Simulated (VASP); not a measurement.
# Ca2Ta2O7 (Fd-3m) in VASP: electric field gradients with PBE

Aim: the electric field gradients of Ca2Ta2O7 with PBE.

Everything below comes from runs of VASP 6.6.1. Logs are shortened: lines on timing, memory, paths and dates and some standing lists are left out, and cuts for length are marked.

**1. The structure**

It takes space group Fd-3m (No. 227, cubic). The conventional cell has a = 10.449 Å, b = 10.449 Å, c = 10.449 Å, α = 90.00°, β = 90.00°, γ = 90.00°. Around Ca (site symmetry -3m) lie 2 O at 2.26 Å. Ta (site symmetry -3m) has 6 O at 1.98 Å as nearest neighbours. Around O (site symmetry 2mm) lie 2 Ta at 1.98 Å. O (site symmetry -43m) has 4 Ca at 2.26 Å as nearest neighbours.

The cell comes from a database or a generator and needn't be the stable form of this composition.

**2. Electric field gradients, PBE**

Input file INCAR:

```
SYSTEM = Ca2Ta2O7
ALGO = Fast
EDIFF = 1E-8
ENCUT = 520
GGA = PE
ISIF = 2
ISMEAR = -1
LASPH = .True.
LCHARG = .False.
LEFG = .True.
LREAL = Auto
LWAVE = .False.
NBANDS = 101
NELM = 100
PREC = Accurate
SIGMA = 0.02
```

Input file KPOINTS:

```
k-points
0
Gamma
  4 4 4
  0 0 0
```

Input file POSCAR:

```
Ca2Ta2O7
1.0
    0.0000000000      5.2244005600      5.2244005600
    5.2244005600      0.0000000000      5.2244005600
    5.2244005600      5.2244005600      0.0000000000
Ca Ta O
4 4 14
Direct
    0.1250000000      0.1250000000      0.6250000000
    0.1250000000      0.6250000000      0.1250000000
    0.6250000000      0.1250000000      0.1250000000
    0.1250000000      0.1250000000      0.1250000000
    0.6250000000      0.6250000000      0.1250000000
    0.6250000000      0.1250000000      0.6250000000
    0.1250000000      0.6250000000      0.6250000000
    0.6250000000      0.6250000000      0.6250000000
    0.3075744500      0.6924255500      0.3075744500
    0.5575744500      0.9424255500      0.5575744500
    0.3075744500      0.3075744500      0.6924255500
    0.6924255500      0.3075744500      0.3075744500
    0.3075744500      0.6924255500      0.6924255500
    0.6924255500      0.6924255500      0.3075744500
    0.9424255500      0.9424255500      0.5575744500
    0.5575744500      0.5575744500      0.9424255500
    0.0000000000      0.0000000000      0.0000000000
    0.2500000000      0.2500000000      0.2500000000
    0.6924255500      0.3075744500      0.6924255500
    0.9424255500      0.5575744500      0.5575744500
    0.5575744500      0.9424255500      0.9424255500
    0.9424255500      0.5575744500      0.9424255500
```

Potentials or basis: VASP PAW PBE potentials, release 64 (Ca_sv, Ta_pv, O).

Run with:

```bash
cat potpaw_PBE.64/Ca_sv/POTCAR potpaw_PBE.64/Ta_pv/POTCAR potpaw_PBE.64/O/POTCAR > POTCAR
mpirun -np 1 vasp_std > vasp.out
```

OUTCAR:

```text
SYSTEM = Ca2Ta2O7
   EDIFF = 1E-8
   ENCUT = 520
   GGA = PE
   ISIF = 2
   ISMEAR = -1
   LASPH = .True.
   LREAL = Auto
   NELM = 100
   PREC = Accurate

 ion  position               nearest neighbor table
   1  0.125  0.125  0.625-  17 2.26  18 2.26
   2  0.125  0.625  0.125-  17 2.26  18 2.26
   3  0.625  0.125  0.125-  17 2.26  18 2.26
   4  0.125  0.125  0.125-  17 2.26  18 2.26
   5  0.625  0.625  0.125-   9 1.98  12 1.98  14 1.98  16 1.98  21 1.98  22 1.98
   6  0.625  0.125  0.625-  11 1.98  12 1.98  15 1.98  21 1.98  19 1.98  10 1.98
   7  0.125  0.625  0.625-   9 1.98  11 1.98  15 1.98  22 1.98  20 1.98  13 1.98
   8  0.625  0.625  0.625-  14 1.98  16 1.98  10 1.98  13 1.98  19 1.98  20 1.98
   9  0.308  0.692  0.308-   5 1.98   7 1.98
  10  0.558  0.942  0.558-   6 1.98   8 1.98
  11  0.308  0.308  0.692-   6 1.98   7 1.98
  12  0.692  0.308  0.308-   5 1.98   6 1.98
  13  0.308  0.692  0.692-   7 1.98   8 1.98
  14  0.692  0.692  0.308-   5 1.98   8 1.98
  15  0.942  0.942  0.558-   6 1.98   7 1.98
  16  0.558  0.558  0.942-   5 1.98   8 1.98
  17  0.000  0.000  0.000-   4 2.26   2 2.26   3 2.26   1 2.26
  18  0.250  0.250  0.250-   4 2.26   2 2.26   3 2.26   1 2.26
  19  0.692  0.308  0.692-   6 1.98   8 1.98
  20  0.942  0.558  0.558-   7 1.98   8 1.98
  21  0.558  0.942  0.942-   5 1.98   6 1.98
  22  0.942  0.558  0.942-   5 1.98   7 1.98

  LATTYP: Found a face centered cubic cell.
 ALAT       =    10.4488011200

  Lattice vectors:

 A1 = (   0.0000000000,   5.2244005600,   5.2244005600)
 A2 = (   5.2244005600,   0.0000000000,   5.2244005600)
 A3 = (   5.2244005600,   5.2244005600,   0.0000000000)

Analysis of symmetry for initial positions (statically):
=====================================================================
 Subroutine PRICEL returns:
 Original cell was already a primitive cell.

 Routine SETGRP: Setting up the symmetry group for a
 face centered cubic supercell.

 Subroutine GETGRP returns: Found 48 space group operations
 (whereof 24 operations were pure point group operations)
 out of a pool of 48 trial point group operations.

The static configuration has the point symmetry T_d .
 The point group associated with its full space group is O_h .

Analysis of symmetry for dynamics (positions and initial velocities):
=====================================================================
 Subroutine PRICEL returns:
 Original cell was already a primitive cell.

 Routine SETGRP: Setting up the symmetry group for a
 face centered cubic supercell.

 Subroutine GETGRP returns: Found 48 space group operations
 (whereof 24 operations were pure point group operations)
 out of a pool of 48 trial point group operations.

The dynamic configuration has the point symmetry T_d .
 The point group associated with its full space group is O_h .

 Subroutine INISYM returns: Found 48 space group operations
 (whereof 24 operations are pure point group operations),
 and found     1 'primitive' translations

----------------------------------------------------------------------------------------

                                     Primitive cell

  volume of cell :     285.1934

  direct lattice vectors                    reciprocal lattice vectors
     0.000000000  5.224400560  5.224400560    -0.095704760  0.095704760  0.095704760
     5.224400560  0.000000000  5.224400560     0.095704760 -0.095704760  0.095704760
     5.224400560  5.224400560  0.000000000     0.095704760  0.095704760 -0.095704760

  length of vectors
     7.388418127  7.388418127  7.388418127     0.165765506  0.165765506  0.165765506

  position of ions in fractional coordinates (direct lattice)
     0.125000000  0.125000000  0.625000000
     0.125000000  0.625000000  0.125000000
     0.625000000  0.125000000  0.125000000
     0.125000000  0.125000000  0.125000000
     0.625000000  0.625000000  0.125000000
     0.625000000  0.125000000  0.625000000
[... 14 lines left out ...]
     0.557574450  0.942425550  0.942425550
     0.942425550  0.557574450  0.942425550

  ion indices of the primitive-cell ions
   primitive index   ion index
                 1           1
                 2           2
                 3           3
                 4           4
                 5           5
                 6           6
[... 14 lines left out ...]
                21          21
                22          22

----------------------------------------------------------------------------------------

 KPOINTS: k-points
[... 40 lines left out ...]
   NGXF,Y,Z  is equivalent  to a cutoff of  25.20, 25.20, 25.20 a.u.
 SYSTEM =  Ca2Ta2O7
   PREC   = accura    normal or accurate (medium, high low for compatibility)
   ISTART =      0    job   : 0-new  1-cont  2-samecut
   ICHARG =      2    charge: 1-file 2-atom 10-const
   ISPIN  =      1    spin polarized calculation?
   LNONCOLLINEAR =      F non collinear calculations
   LSORBIT =      F    spin-orbit coupling
   LASPH  =      T    aspherical Exc in radial PAW
   ENCUT  =  520.0 eV  38.22 Ry    6.18 a.u.  13.74 13.74 13.74*2*pi/ulx,y,z
   NELM   =    100;   NELMIN=  2; NELMDL= -5     # of ELM steps
   EDIFF  = 0.1E-07   stopping-criterion for ELM
   LREAL  =      T    real-space projection
   EDIFFG = 0.1E-06   stopping-criterion for IOM
   NSW    =      0    number of steps for IOM
   IBRION =     -1    ionic relax: 0-MD 1-quasi-New 2-CG
   NFREE  =      0    steps in history (QN), initial steepest desc. (CG)
   ISIF   =      2    stress and relaxation
   ISYM   =      2    0-nonsym 1-usesym 2-fastsym
   POTIM  = 0.5000    time-step for ionic-motion
   TEBEG  =    0.0;   TEEND  =   0.0 temperature during run
   PSTRESS=    0.0 pullay stress
   NELECT =     168.0000    total number of electrons
   NUPDOWN=      -1.0000    fix difference up-down
   EMIN   =  10.00;   EMAX   =-10.00  energy-range for DOS
   EFERMI =   0.00;   METHOD = LEGACY
   ISMEAR =    -1;   SIGMA  =   0.02  broadening in eV -4-tet -1-fermi 0-gaus
   EFERMI_NEDOS =   21; number of points for ismear=-14 and -15
   IALGO  =     68    algorithm
   IMIX   =      4    mixing-type and parameters
     AMIX     =   0.40;   BMIX     =  1.00
     AMIX_MAG =   1.60;   BMIX_MAG =  1.00
  volume/ion in A,a.u.               =      12.96        87.48
  Fermi-wavevector in a.u.,A,eV,Ry     =   1.372350  2.593365 25.624447  1.883344
  Thomas-Fermi vector in A             =   2.497965
   LORBIT       =      0    0 simple, 1 ext, 2 COOP (PROOUT), +10 PAW based schemes
   GGA     = PE    functional components
   LHFCALC =     F    Hartree Fock is set to
   AEXX    =    0.0000 exact exchange contribution
   IVDW    =     0    specifies the selected vdW correction
   LEPSILON=     F    determine dielectric tensor
   LRPA    =     F    only Hartree local field effects (RPA)
 non-spin polarized calculation
 RMM-DIIS sequential band-by-band and
  energy-cutoff  :      520.00
  volume of cell :      285.19
 maximum number of plane-waves:      7727
 NGX is ok and might be reduce to    56
   NGX = 27   NGY = 27   NGZ = 27

 number of electron     167.9999956 magnetization

 Free energy of the ion-electron system (eV)
  ---------------------------------------------------
  ext. energy  EPLUGINS =         0.00000000
  ---------------------------------------------------
  free energy    TOTEN  =      -191.32063898 eV

  energy without entropy =     -191.32063898  energy(sigma->0) =     -191.32063898

 E-fermi :   3.5680     XC(G=0): -10.6132

 val. band max:        2.9965384553   @ k =   0.0000   0.0000   0.0000
 cond. band min:       5.3760311086   @ k =   0.0000   0.0000   0.0000
 fundamental gap:      2.3794926533
 Fermi energy:         3.5680378290

 k-point     1 :       0.0000    0.0000    0.0000
  band No.  band energies     occupation
      1     -35.3906      2.00000
      2     -35.3629      2.00000
      3     -35.3629      2.00000
      4     -35.3629      2.00000
      5     -32.3711      2.00000
      6     -32.3264      2.00000
[... 781 lines left out ...]
     95       8.9438      0.00000
     96       9.3984      0.00000
 [bands above 96 left out]

------------------------ aborting loop because EDIFF is reached ----------------------------------------

  FORCE on cell =-STRESS in cart. coord.  units (eV):
  Direction    XX          YY          ZZ          XY          YZ          ZX
  --------------------------------------------------------------------------------------
  -------------------------------------------------------------------------------------
  Total        7.5740035      7.5740035      7.5740035      0.0000000      0.0000000      0.0000000
  in kB       42.5497180     42.5497180     42.5497180      0.0000000      0.0000000      0.0000000
  external PRESSURE =      42.5497180 kB  Pullay stress =       0.0000000 kB

 VOLUME and BASIS-vectors are now :
 -----------------------------------------------------------------------------
  energy-cutoff  :      520.00
  volume of cell :      285.19
      direct lattice vectors                 reciprocal lattice vectors
     0.000000000  5.224400560  5.224400560    -0.095704760  0.095704760  0.095704760
     5.224400560  0.000000000  5.224400560     0.095704760 -0.095704760  0.095704760
     5.224400560  5.224400560  0.000000000     0.095704760  0.095704760 -0.095704760

 POSITION                                       TOTAL-FORCE (eV/Angst)
 -----------------------------------------------------------------------------------
      3.91830      3.91830      1.30610        -0.000000     -0.000000     -0.000000
      3.91830      1.30610      3.91830        -0.000000     -0.000000     -0.000000
      1.30610      3.91830      3.91830        -0.000000     -0.000000     -0.000000
      1.30610      1.30610      1.30610        -0.000000     -0.000000     -0.000000
      3.91830      3.91830      6.53050        -0.000000     -0.000000     -0.000000
      3.91830      6.53050      3.91830        -0.000000     -0.000000     -0.000000
[... 14 lines left out ...]
      9.84722      7.83660      7.83660         0.132388     -0.000000     -0.000000
      7.83660      9.84722      7.83660        -0.000000      0.132388     -0.000000
 -----------------------------------------------------------------------------------
    total drift:                                0.000000      0.000000      0.000000

  FREE ENERGIE OF THE ION-ELECTRON SYSTEM (eV)
  ---------------------------------------------------
  free  energy   TOTEN  =      -191.3206389829 eV

  energy  without entropy=     -191.3206389829  energy(sigma->0) =     -191.32063898

 Electric field gradients (V/A^2)
---------------------------------------------------------------------
 ion       V_xx      V_yy      V_zz      V_xy      V_xz      V_yz
---------------------------------------------------------------------
   1      -0.000    -0.000     0.000   -44.739    44.741    44.741
   2      -0.000     0.000    -0.000    44.741   -44.739    44.741
   3       0.000    -0.000    -0.000    44.741    44.741   -44.739
   4      -0.000     0.000    -0.000   -44.740   -44.740   -44.740
   5       0.000     0.000    -0.000    30.581   -30.582   -30.582
   6       0.000    -0.000     0.000   -30.582    30.581   -30.582
[... 14 lines left out ...]
  21       0.003    -0.002    -0.002     0.001     0.001    -5.125
  22      -0.002     0.003    -0.002     0.001    -5.125     0.001
---------------------------------------------------------------------

 Electric field gradients after diagonalization (V/A^2)
 (convention: |V_zz| > |V_xx| > |V_yy|)
----------------------------------------------------------------------
 ion       V_xx      V_yy      V_zz     asymmetry (V_yy - V_xx)/ V_zz
----------------------------------------------------------------------
   1      44.741    44.739   -89.480       0.000
   2      44.741    44.739   -89.480       0.000
   3      44.741    44.739   -89.480       0.000
   4      44.740    44.740   -89.480       0.000
   5     -30.583   -30.581    61.164       0.000
   6     -30.583   -30.581    61.164       0.000
[... 14 lines left out ...]
  21       5.123     0.003    -5.126       0.999
  22       5.123     0.003    -5.126       0.999
----------------------------------------------------------------------

           NMR quadrupolar parameters

 Cq : quadrupolar parameter    Cq=e*Q*V_zz/h
 eta: asymmetry parameters     (V_yy - V_xx)/ V_zz
 Q  : nuclear electric quadrupole moment in mb (millibarn)
----------------------------------------------------------------------
 ion       Cq(MHz)       eta       Q (mb)
----------------------------------------------------------------------
   1      -0.216       0.000       1.000
   2      -0.216       0.000       1.000
   3      -0.216       0.000       1.000
   4      -0.216       0.000       1.000
   5       0.148       0.000       1.000
   6       0.148       0.000       1.000
[... 14 lines left out ...]
  21      -0.012       0.999       1.000
  22      -0.012       0.999       1.000
----------------------------------------------------------------------
```

Wall time 11 min (1 thread of Intel Xeon 6975P-C (Granite Rapids), shared host); peak memory 0.51 GiB.

What came out:

| Item | Value |
| --- | --- |
| Free energy | -191.3206 eV |
| Pressure | 4.3 GPa |
| Largest force | 0.132 eV/Å |
| Band gap on the k mesh | 2.38 eV, direct |

Forces on the atoms (eV/Å):
```
Ca   0.000  0.000  0.000
Ca   0.000  0.000  0.000
Ca   0.000  0.000  0.000
Ca   0.000  0.000  0.000
Ta   0.000  0.000  0.000
Ta   0.000  0.000  0.000
Ta   0.000  0.000  0.000
Ta   0.000  0.000  0.000
O    0.000 -0.132  0.000
O    0.000 -0.132  0.000
O    0.000  0.000 -0.132
O   -0.132  0.000  0.000
O    0.132  0.000  0.000
O    0.000  0.000  0.132
O    0.000  0.000  0.132
O    0.000  0.000 -0.132
O    0.000  0.000  0.000
O    0.000  0.000  0.000
O    0.000  0.132  0.000
O   -0.132  0.000  0.000
O    0.132  0.000  0.000
O    0.000  0.132  0.000
```

Levels at points of the mesh, in eV from the valence-band top:
```csv
k point,band 81,band 82,band 83,band 84,band 85,band 86,band 87,band 88
"(0.00, 0.00, 0.00)",-1.23,0.00,0.00,0.00,2.38,2.38,2.72,2.72
"(0.50, 0.00, 0.00)",-0.78,-0.63,-0.16,-0.16,2.68,2.68,2.77,3.02
"(0.50, 0.50, 0.00)",-0.64,-0.64,-0.27,-0.27,2.83,2.83,2.99,2.99
```

Electric field gradients, principal values (V/Å²):
| atom | Vxx | Vyy | Vzz |
| --- | --- | --- | --- |
| 1 Ca | 44.739 | 44.741 | -89.480 |
| 2 Ca | 44.739 | 44.741 | -89.480 |
| 3 Ca | 44.739 | 44.741 | -89.480 |
| 4 Ca | 44.740 | 44.740 | -89.480 |
| 5 Ta | -30.581 | -30.583 | 61.164 |
| 6 Ta | -30.581 | -30.583 | 61.164 |
| 7 Ta | -30.581 | -30.583 | 61.164 |
| 8 Ta | -30.582 | -30.582 | 61.163 |
| 9 O | 0.003 | 5.123 | -5.126 |
| 10 O | 0.003 | 5.124 | -5.127 |
| 11 O | 0.003 | 5.123 | -5.126 |
| 12 O | 0.003 | 5.123 | -5.126 |
| 13 O | 0.003 | 5.124 | -5.127 |
| 14 O | 0.003 | 5.124 | -5.127 |
| 15 O | 0.003 | 5.123 | -5.126 |
| 16 O | 0.003 | 5.124 | -5.127 |
| 17 O | -0.001 | -0.001 | 0.002 |
| 18 O | -0.001 | -0.001 | 0.002 |
| 19 O | 0.003 | 5.124 | -5.127 |
| 20 O | 0.003 | 5.124 | -5.127 |
| 21 O | 0.003 | 5.123 | -5.126 |
| 22 O | 0.003 | 5.123 | -5.126 |

Caveat: spin-orbit coupling is left out, which moves the levels of the heavy elements.
